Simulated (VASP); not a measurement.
# Ti2CuSb3 (P-4m2) in VASP: further runs

The runs below take Ti2CuSb3 through single point, with PBEsol.

All numbers are computed with VASP 6.6.1; they aren't measurements. Logs are shortened: lines on timing, memory, paths and dates and some standing lists are left out, and cuts for length are marked.

**1. The cell of the first run**

It takes space group P-4m2 (No. 115, tetragonal). The conventional cell has a = 3.743 Å, b = 3.743 Å, c = 8.186 Å, α = 90.00°, β = 90.00°, γ = 90.00°. Within 3.8 Å of Ti (site symmetry 2mm) lie 7 Sb at 2.81 to 2.95 Å and 2 Cu at 2.84 Å and 4 Ti at 3.74 Å. Within 3.8 Å of Cu (site symmetry -4m2) lie 8 Sb at 2.65 to 3.61 Å and 4 Ti at 2.84 Å and 4 Cu at 3.74 Å. Sb (site symmetry 2mm) has 5 Ti at 2.81 to 2.95 Å and 10 Sb at 3.32 to 3.74 Å and 2 Cu at 3.61 Å within 3.8 Å. Sb (site symmetry -4m2) has 4 Cu at 2.65 Å and 4 Ti at 2.84 Å and 8 Sb at 3.61 to 3.74 Å within 3.8 Å.

**2. Single point, PBEsol**

INCAR

```
  PREC = Accurate
  ENCUT = 600
  EDIFF = 1E-6
  ISMEAR = 0
  SIGMA = 0.1
  LREAL = False
  LASPH = True
  NELM = 120
  ALGO = Normal
  ISIF = 2
  LWAVE = False
  LCHARG = False
  GGA = PS
  NBANDS = 34
  GGA_COMPAT = False
```

KPOINTS

```
regular mesh
0
Gamma
  6 6 4
```

POSCAR

```
Ti2CuSb3
1.0
    3.7425753086      0.0000000000      0.0000000000
    0.0000000000      3.7425753086      0.0000000000
    0.0000000000      0.0000000000      8.1861510771
Ti Cu Sb
2 1 3
Direct
    0.0000000000      0.5000000000      0.7383837536
    0.5000000000      0.0000000000      0.2616162464
    0.0000000000      0.0000000000      0.0000000000
    0.0000000000      0.5000000000      0.3775805216
    0.5000000000      0.0000000000      0.6224194784
    0.5000000000      0.5000000000      0.0000000000
```

Potentials or basis: VASP PAW PBE potentials, release 64 (Ti_sv, Cu, Sb).

Launch:

```
cat potpaw_PBE.64/Ti_sv/POTCAR potpaw_PBE.64/Cu/POTCAR potpaw_PBE.64/Sb/POTCAR > POTCAR
mpirun -np 1 vasp_std > vasp.out
```

OUTCAR:

```text
PREC = Accurate
   ENCUT = 600
   EDIFF = 1E-6
   ISMEAR = 0
   LREAL = False
   LASPH = True
   NELM = 120
   ISIF = 2
   GGA = PS

 ion  position               nearest neighbor table
   1  0.000  0.500  0.738-   5 2.81   5 2.81   5 2.81   5 2.81   3 2.84   6 2.84   6 2.84   3 2.84
                             4 2.95
   2  0.500  0.000  0.262-   4 2.81   4 2.81   4 2.81   4 2.81   6 2.84   3 2.84   6 2.84   3 2.84
                             5 2.95
   3  0.000  0.000  0.000-   6 2.65   6 2.65   6 2.65   6 2.65   2 2.84   2 2.84   1 2.84   1 2.84

   4  0.000  0.500  0.378-   2 2.81   2 2.81   2 2.81   2 2.81   1 2.95   5 3.32   5 3.32   5 3.32
                             5 3.32   6 3.61   6 3.61
   5  0.500  0.000  0.622-   1 2.81   1 2.81   1 2.81   1 2.81   2 2.95   4 3.32   4 3.32   4 3.32
                             4 3.32   6 3.61   6 3.61
   6  0.500  0.500  0.000-   3 2.65   3 2.65   3 2.65   3 2.65   2 2.84   1 2.84   1 2.84   2 2.84
                             4 3.61   5 3.61   4 3.61   5 3.61

  LATTYP: Found a simple tetragonal cell.
 ALAT       =     3.7425753086
 C/A-ratio  =     2.1873043031

  Lattice vectors:

 A1 = (   3.7425753086,   0.0000000000,   0.0000000000)
 A2 = (   0.0000000000,   3.7425753086,   0.0000000000)
 A3 = (   0.0000000000,   0.0000000000,   8.1861510771)

Analysis of symmetry for initial positions (statically):
=====================================================================
 Subroutine PRICEL returns:
 Original cell was already a primitive cell.

 Routine SETGRP: Setting up the symmetry group for a
 simple tetragonal supercell.

 Subroutine GETGRP returns: Found  8 space group operations
 (whereof  8 operations were pure point group operations)
 out of a pool of 16 trial point group operations.

The static configuration has the point symmetry D_2d.

Analysis of symmetry for dynamics (positions and initial velocities):
=====================================================================
 Subroutine PRICEL returns:
 Original cell was already a primitive cell.

 Routine SETGRP: Setting up the symmetry group for a
 simple tetragonal supercell.

 Subroutine GETGRP returns: Found  8 space group operations
 (whereof  8 operations were pure point group operations)
 out of a pool of 16 trial point group operations.

The dynamic configuration has the point symmetry D_2d.

 Subroutine INISYM returns: Found  8 space group operations
 (whereof  8 operations are pure point group operations),
 and found     1 'primitive' translations

----------------------------------------------------------------------------------------

                                     Primitive cell

  volume of cell :     114.6624

  direct lattice vectors                    reciprocal lattice vectors
     3.742575309  0.000000000  0.000000000     0.267195692  0.000000000  0.000000000
     0.000000000  3.742575309  0.000000000     0.000000000  0.267195692  0.000000000
     0.000000000  0.000000000  8.186151077     0.000000000  0.000000000  0.122157531

  length of vectors
     3.742575309  3.742575309  8.186151077     0.267195692  0.267195692  0.122157531

  position of ions in fractional coordinates (direct lattice)
     0.000000000  0.500000000  0.738383754
     0.500000000  0.000000000  0.261616246
     0.000000000  0.000000000  0.000000000
     0.000000000  0.500000000  0.377580522
     0.500000000  0.000000000  0.622419478
     0.500000000  0.500000000  0.000000000

  ion indices of the primitive-cell ions
   primitive index   ion index
                 1           1
                 2           2
                 3           3
                 4           4
                 5           5
                 6           6

----------------------------------------------------------------------------------------

 KPOINTS: regular mesh

Automatic generation of k-mesh.
 Grid dimensions read from file:
 generate k-points for:    6    6    4

 Generating k-lattice:

  Cartesian coordinates                     Fractional coordinates (reciprocal lattice)
     0.044532615  0.000000000  0.000000000     0.166666667  0.000000000  0.000000000
     0.000000000  0.044532615  0.000000000     0.000000000  0.166666667  0.000000000
     0.000000000  0.000000000  0.030539383     0.000000000  0.000000000  0.250000000

  Length of vectors
     0.044532615  0.044532615  0.030539383

  Shift w.r.t. Gamma in fractional coordinates (k-lattice)
     0.000000000  0.000000000  0.000000000

 Subroutine IBZKPT returns following result:
 ===========================================

 Found     30 irreducible k-points:

 Following reciprocal coordinates:
            Coordinates               Weight
  0.000000  0.000000  0.000000      1.000000
  0.166667  0.000000  0.000000      4.000000
  0.333333  0.000000  0.000000      4.000000
  0.500000  0.000000  0.000000      2.000000
  0.166667  0.166667  0.000000      4.000000
  0.333333  0.166667  0.000000      8.000000
[... 16 lines left out ...]
  0.333333  0.000000  0.500000      4.000000
  0.500000  0.000000  0.500000      2.000000
 [... further k-points ...]
   k-points           NKPTS =     30   k-points in BZ     NKDIM =     30   number of bands    NBANDS=     34
   number of dos      NEDOS =    301   number of ions     NIONS =      6
   total plane-waves  NPLWV =  63000
   dimension x,y,z NGX =    30 NGY =   30 NGZ =   70
   dimension x,y,z NGXF=    60 NGYF=   60 NGZF=  140
   ions per type =               2   1   3
   NGX,Y,Z   is equivalent  to a cutoff of  13.33, 13.33, 14.22 a.u.
   NGXF,Y,Z  is equivalent  to a cutoff of  26.65, 26.65, 28.43 a.u.
 SYSTEM =  unknown system
   PREC   = accura    normal or accurate (medium, high low for compatibility)
   ISTART =      0    job   : 0-new  1-cont  2-samecut
   ICHARG =      2    charge: 1-file 2-atom 10-const
   ISPIN  =      1    spin polarized calculation?
   LNONCOLLINEAR =      F non collinear calculations
   LSORBIT =      F    spin-orbit coupling
   LASPH  =      T    aspherical Exc in radial PAW
   ENCUT  =  600.0 eV  44.10 Ry    6.64 a.u.   7.47  7.47 16.35*2*pi/ulx,y,z
   NELM   =    120;   NELMIN=  2; NELMDL= -5     # of ELM steps
   EDIFF  = 0.1E-05   stopping-criterion for ELM
   LREAL  =      F    real-space projection
   EDIFFG = 0.1E-04   stopping-criterion for IOM
   NSW    =      0    number of steps for IOM
   IBRION =     -1    ionic relax: 0-MD 1-quasi-New 2-CG
   NFREE  =      0    steps in history (QN), initial steepest desc. (CG)
   ISIF   =      2    stress and relaxation
   ISYM   =      2    0-nonsym 1-usesym 2-fastsym
   POTIM  = 0.5000    time-step for ionic-motion
   TEBEG  =    0.0;   TEEND  =   0.0 temperature during run
   PSTRESS=    0.0 pullay stress
   NELECT =      50.0000    total number of electrons
   NUPDOWN=      -1.0000    fix difference up-down
   EMIN   =  10.00;   EMAX   =-10.00  energy-range for DOS
   EFERMI =   0.00;   METHOD = LEGACY
   ISMEAR =     0;   SIGMA  =   0.10  broadening in eV -4-tet -1-fermi 0-gaus
   EFERMI_NEDOS =   21; number of points for ismear=-14 and -15
   IALGO  =     38    algorithm
   IMIX   =      4    mixing-type and parameters
     AMIX     =   0.40;   BMIX     =  1.00
     AMIX_MAG =   1.60;   BMIX_MAG =  1.00
  volume/ion in A,a.u.               =      19.11       128.96
  Fermi-wavevector in a.u.,A,eV,Ry     =   1.241437  2.345975 20.968821  1.541165
  Thomas-Fermi vector in A             =   2.375834
   LORBIT       =      0    0 simple, 1 ext, 2 COOP (PROOUT), +10 PAW based schemes
   GGA     = PS    functional components
   LHFCALC =     F    Hartree Fock is set to
   AEXX    =    0.0000 exact exchange contribution
   IVDW    =     0    specifies the selected vdW correction
   LEPSILON=     F    determine dielectric tensor
   LRPA    =     F    only Hartree local field effects (RPA)
 non-spin polarized calculation
 Gauss-broadening in eV      SIGMA  =   0.10
  energy-cutoff  :      600.00
  volume of cell :      114.66
 maximum number of plane-waves:      3865
 NGX is ok and might be reduce to    30
   NGX = 15   NGY = 15   NGZ = 33

 number of electron      50.0000011 magnetization

 Free energy of the ion-electron system (eV)
  ---------------------------------------------------
  ext. energy  EPLUGINS =         0.00000000
  ---------------------------------------------------
  free energy    TOTEN  =       -36.80329683 eV

  energy without entropy =      -36.77641726  energy(sigma->0) =      -36.78985705

 E-fermi :   9.2470     XC(G=0): -11.3977

 val. band max:        9.2468115823   @ k =   0.1667   0.1667   0.5000
 cond. band min:       9.2589403093   @ k =   0.1667   0.1667   0.2500
 fundamental gap:      0.0121287270
 Fermi energy:         9.2470400643

 k-point     1 :       0.0000    0.0000    0.0000
  band No.  band energies     occupation
      1     -47.4408      2.00000
      2     -47.4405      2.00000
      3     -23.8498      2.00000
      4     -23.8498      2.00000
      5     -23.8460      2.00000
      6     -23.8375      2.00000
[... 26 lines left out ...]
     33      11.9590      0.00000
     34      12.9004      0.00000

 k-point     2 :       0.1667    0.0000    0.0000
  band No.  band energies     occupation
      1     -47.4403      2.00000
      2     -47.4401      2.00000
      3     -23.8582      2.00000
      4     -23.8486      2.00000
      5     -23.8444      2.00000
      6     -23.8371      2.00000
[... 26 lines left out ...]
     33      12.6733      0.00000
     34      13.0092      0.00000

 k-point     3 :       0.3333    0.0000    0.0000
  band No.  band energies     occupation
      1     -47.4394      2.00000
      2     -47.4392      2.00000
      3     -23.8748      2.00000
      4     -23.8462      2.00000
      5     -23.8410      2.00000
      6     -23.8367      2.00000
[... 26 lines left out ...]
     33      13.0596      0.00000
     34      13.1996      0.00000
[... 704 lines left out ...]
 k-point    23 :       0.3333    0.0000    0.5000
  band No.  band energies     occupation
      1     -47.4394      2.00000
      2     -47.4392      2.00000
      3     -23.8749      2.00000
      4     -23.8462      2.00000
      5     -23.8397      2.00000
      6     -23.8380      2.00000
[... 26 lines left out ...]
     33      12.5241      0.00000
     34      13.4718      0.00000

 k-point    24 :       0.5000    0.0000    0.5000
  band No.  band energies     occupation
      1     -47.4389      2.00000
      2     -47.4388      2.00000
      3     -23.8831      2.00000
      4     -23.8450      2.00000
      5     -23.8388      2.00000
      6     -23.8371      2.00000
[... 26 lines left out ...]
     33      13.1841      0.00000
     34      13.2519      0.00000

 [... further k-points ...]
[... 5 lines left out ...]
  --------------------------------------------------------------------------------------
  -------------------------------------------------------------------------------------
  Total        0.2044591      0.2044591      0.1301316      0.0000000      0.0000000     -0.0000000
  in kB        2.8569081      2.8569081      1.8183295      0.0000000      0.0000000     -0.0000000
  external PRESSURE =       2.5107152 kB  Pullay stress =       0.0000000 kB

 VOLUME and BASIS-vectors are now :
 -----------------------------------------------------------------------------
  energy-cutoff  :      600.00
  volume of cell :      114.66
      direct lattice vectors                 reciprocal lattice vectors
     3.742575309  0.000000000  0.000000000     0.267195692  0.000000000  0.000000000
     0.000000000  3.742575309  0.000000000     0.000000000  0.267195692  0.000000000
     0.000000000  0.000000000  8.186151077     0.000000000  0.000000000  0.122157531

 POSITION                                       TOTAL-FORCE (eV/Angst)
 -----------------------------------------------------------------------------------
      0.00000      1.87129      6.04452        -0.000000      0.000000     -0.000385
      1.87129      0.00000      2.14163        -0.000000     -0.000000      0.000385
      0.00000      0.00000      0.00000         0.000000     -0.000000      0.000000
      0.00000      1.87129      3.09093        -0.000000     -0.000000     -0.015118
      1.87129      0.00000      5.09522         0.000000     -0.000000      0.015118
      1.87129      1.87129      0.00000        -0.000000     -0.000000      0.000000
 -----------------------------------------------------------------------------------
    total drift:                                0.000000      0.000000     -0.000000

  FREE ENERGIE OF THE ION-ELECTRON SYSTEM (eV)
  ---------------------------------------------------
  free  energy   TOTEN  =       -36.8032968333 eV

  energy  without entropy=      -36.7764172568  energy(sigma->0) =      -36.78985705
```

It took 3 min on 1 thread of Intel Xeon 8481C, shared host; peak memory 0.32 GiB.

What came out:

```yaml
Free_energy: -36.8033 eV
Pressure: 0.3 GPa
Largest_force: 0.015 eV/Å
Band_gap_on_the_k_mesh: zero (bands 25 and 26 overlap by 2.23 eV)
```

Forces in eV/Å, atoms in the order of the input:
```
Ti   0.000  0.000  0.000
Ti   0.000  0.000  0.000
Cu   0.000  0.000  0.000
Sb   0.000  0.000 -0.015
Sb   0.000  0.000  0.015
Sb   0.000  0.000  0.000
```

Caveat: the PAW data sets were made with another functional, which shifts forces and pressure a little; spin-orbit coupling is left out, which moves the levels of the heavy elements.

**3. Single point, PBEsol (21.05 Å³/atom)**

This run uses another cell than the first one, of 21.05 Å³/atom.

INCAR

```
SYSTEM = Ti2CuSb3
PREC = Accurate ; ENCUT = 820
EDIFF = 1E-6 ; ISMEAR = 0
SIGMA = 0.1 ; LREAL = .False.
LASPH = .True. ; NELM = 120
ALGO = Normal ; ISIF = 2
LWAVE = .False. ; LCHARG = .False.
GGA = PS ; NBANDS = 53
GGA_COMPAT = .False.
```

KPOINTS

```
regular mesh
0
Gamma
  10 10 6
  0 0 0
```

POSCAR

```
Ti2CuSb3
1.0
    3.8650093517      0.0000000000      0.0000000000
    0.0000000000      3.8650093517      0.0000000000
    0.0000000000      0.0000000000      8.4558228190
Ti Cu Sb
2 1 3
Direct
    0.0000000000      0.5000000000      0.7372221466
    0.5000000000      0.0000000000      0.2627778534
    0.0000000000      0.0000000000      0.0000000000
    0.0000000000      0.5000000000      0.3730223775
    0.5000000000      0.0000000000      0.6269776225
    0.5000000000      0.5000000000      0.0000000000
```

Potentials or basis: VASP PAW PBE potentials, release 64 (Ti_sv, Cu_sv_GW, Sb_d_GW).

Launch:

```
cat potpaw_PBE.64/Ti_sv/POTCAR potpaw_PBE.64/Cu_sv_GW/POTCAR potpaw_PBE.64/Sb_d_GW/POTCAR > POTCAR
mpirun -np 1 vasp_std > vasp.out
```

It took 58 min on 1 thread of Intel Xeon Platinum 8259CL at 2.50GHz (Skylake/Cascade Lake), shared host; peak memory 1.2 GiB.

The run converged. Its results:

```yaml
Free_energy: -36.6345 eV
Pressure: -8.2 GPa
Largest_force: 0.006 eV/Å
Band_gap_on_the_k_mesh: zero (bands 44 and 45 overlap by 1.89 eV)
```

Forces on the atoms (eV/Å):
```
Ti   0.000  0.000  0.000
Ti   0.000  0.000  0.000
Cu   0.000  0.000  0.000
Sb   0.000  0.000  0.006
Sb   0.000  0.000 -0.006
Sb   0.000  0.000  0.000
```

Levels at points of the mesh, in eV from the Fermi level:
| k point | band 42 | band 43 | band 44 | band 45 | band 46 | band 47 |
| --- | --- | --- | --- | --- | --- | --- |
| (0.00, 0.00, 0.00) | -0.95 | -0.62 | 0.53 | 0.53 | 0.83 | 0.91 |
| (0.50, 0.00, 0.00) | -0.74 | -0.73 | 0.35 | 0.43 | 0.72 | 1.39 |
| (0.50, 0.50, 0.00) | -1.81 | -1.59 | -1.59 | -1.22 | 0.02 | 1.56 |
| (0.00, 0.00, 0.50) | -0.84 | -0.40 | 0.27 | 0.79 | 0.79 | 0.89 |
| (0.50, 0.00, 0.50) | -1.09 | -0.14 | 0.21 | 0.46 | 0.83 | 1.42 |
| (0.50, 0.50, 0.50) | -1.61 | -1.42 | -1.10 | -1.10 | -0.02 | 1.47 |

Caveat: the cell stands under tension; the PAW data sets were made with another functional, which shifts forces and pressure a little; spin-orbit coupling is left out, which moves the levels of the heavy elements.
